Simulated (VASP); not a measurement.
# K2GaF6 (a cell with a defect): single point with PBE

Crystal: K2GaF6 (a cell with a defect).

```
CELL_PARAMETERS angstrom
0.00000 4.40037 4.40037
4.40037 0.00000 4.40037
4.40037 4.40037 0.00000
ATOMIC_POSITIONS crystal
K 0.23643 0.23528 0.26593
K 0.00331 0.99724 0.99609
Ga 0.50141 0.50177 0.49712
F 0.74016 0.37714 0.20434
F 0.25534 0.75843 0.31713
F 0.27915 0.60790 0.80141
F 0.75903 0.25652 0.66515
F 0.33497 0.25141 0.63232
F 0.65448 0.76903 0.34509
```

- Program: VASP 6.6.1
- Task: single point
- Functional: PBE
- Potentials or basis: VASP PAW PBE potentials, release 64 (K_sv, Ga_d, F)
- Cutoff: 520 eV
- k mesh: 3 × 3 × 3
- Occupations: gaussian, width 0.1 eV
- Spin: no spin polarisation

```yaml
Pressure: 1.2 GPa
Largest_force: 0.087 eV/Å
Band_gap_on_the_k_mesh: none (metal or under the smearing width)
```

Forces on the atoms (eV/Å):
```
K    0.000 -0.001  0.002
K    0.000 -0.001  0.001
Ga   0.001  0.003 -0.004
F   -0.083 -0.014  0.024
F    0.015 -0.083  0.000
F    0.080  0.013 -0.021
F   -0.015  0.082 -0.001
F   -0.022 -0.003 -0.083
F    0.023  0.004  0.080
```

Stress tensor (GPa, compression positive):
```
 0.79  0.23 -0.05
 0.23  1.77 -0.13
-0.05 -0.13  1.09
```

Levels at points of the mesh, in eV from the Fermi level:
```csv
k point,band 35,band 36,band 37,band 38,band 39,band 40
"(0.00, 0.00, 0.00)",-0.12,-0.06,-0.02,6.58,10.11,10.70
```

It took 2.6 min on 1 thread of Intel(R) Xeon(R) 6975P-C (Granite Rapids) (shared host), peak memory 0.36 GiB.

Caveat: the k mesh is coarse (spacing up to 0.41 Å⁻¹), so the values aren't converged; an odd number of electrons without spin polarisation forces a metal; a magnetic or distorted state may lie lower.
